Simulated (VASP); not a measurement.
## TiB2: interstitial H from one void to a neighbouring one

Wanted: the minimum-energy path in TiB2 for this move: interstitial H from one void to a neighbouring one. The start is a cell from a database of measured crystal structures.

Method: PBE; plane waves and PAW (Ti, B), in the first sound run; inputs show where later runs differ, in VASP 6.6.1.

## (1) The host crystal

Symmetry: P6/mmm, No. 191, hexagonal system. Conventional cell: a = 3.029 Å, b = 3.029 Å, c = 3.228 Å, α = 90.00°, β = 90.00°, γ = 120.00°. Nearest to Ti lie 12 B at 2.38 Å. Nearest to B lie 3 B at 1.75 Å and 6 Ti at 2.38 Å. Farther neighbours are not listed.

Structure file:

```xyz
3
Lattice="3.0292 0.0000 0.0000 -1.5146 2.6234 0.0000 0.0000 0.0000 3.2284" Properties=species:S:1:pos:R:3 pbc="T T T"
Ti    0.0000    0.0000    0.0000
B     1.5146    0.8745    1.6142
B     0.0000    1.7489    1.6142
```

## (2) Relax the host

The later steps need the crystal at this functional's own lattice; a raised cutoff keeps the stress reliable while the cell changes.

INCAR reads:

```
SYSTEM = TiB2
PREC = Accurate
ENCUT = 420
EDIFF = 1E-06
NELM = 120
ISMEAR = 0
SIGMA = 0.1
LREAL = .FALSE.
ALGO = Normal
GGA = PE
NBANDS = 11
LASPH = .TRUE.
LORBIT = 11
LWAVE = .FALSE.
LCHARG = .FALSE.
KPAR = 3
IBRION = 2
NSW = 40
ISIF = 3
EDIFFG = -0.02
POTIM = 0.4
```

POSCAR reads:

```
TiB2
1.0
    3.0292000000      0.0000000000      0.0000000000
   -1.5146000000      2.6233641531      0.0000000000
    0.0000000000      0.0000000000      3.2284000000
Ti B
1 2
Direct
    0.0000000000      0.0000000000      0.0000000000
    0.6666666667      0.3333333333      0.5000000000
    0.3333333333      0.6666666667      0.5000000000
```

KPOINTS reads:

```
Automatic mesh
0
Gamma
7 7 6
0 0 0
```

The projector-augmented-wave data sets are Ti and B (PBE family, release 64).

Launch:

```bash
$ mpirun -np 3 vasp_std
```

The runs that follow: relax the start; relax the end; nudged elastic band.

What does the calculation give for the barrier in the reverse direction?

The barrier is 0.06 eV forwards and 1.34 eV backwards. A barrier this low is not resolved by the force threshold of the band. No image climbs, so the saddle may lie somewhat above the highest image.

```
barrier                                  : 0.0635 eV
barrier in the reverse direction         : 1.34 eV
barrier from a spline through the images : 0.0657 eV
reaction energy                          : -1.28 eV
path length                              : 3.09 Å
```

The images lie far apart, so the barrier is a lower bound. The band met its force threshold after 55 steps. Cell and mesh are small and were not tested. The band started on a straight line, so other routes may lie lower.

Wall times in the study that this comes from, which may hold more runs than are used here (VASP, PBE), all on 3 MPI ranks of Intel Xeon Platinum 8488C (Sapphire Rapids), shared host:

| run | formula | atoms | k-mesh | cutoff | runs | wall time |
| --- | --- | --- | --- | --- | --- | --- |
| cell relaxation | TiB2 | 3 | 7×7×6 | 420 eV | 1 | 6.2 s |
| relaxation of atoms | Ti8B16H | 25 | 3×3×3 | 320 eV | 2 | 2.5 to 8.7 min each |
| nudged elastic band | Ti8B16H | 25 | 3×3×3 | 320 eV | 1 | 21 min |

[Lines on the potential files, build, host, timing and source positions are cut from VASP's logs without a mark.]

[Logs are printed without paths, hosts, clocks, repeated set-up lines and the standing remarks that a program may print on its own settings, such as how far it seeks lower states.]

[Hosts, paths, dates, database ids (printed as entryN), source tags and the programs' standing remarks are cut or masked in the printed files.]

[Runs that stopped without an error message from VASP are left out.]
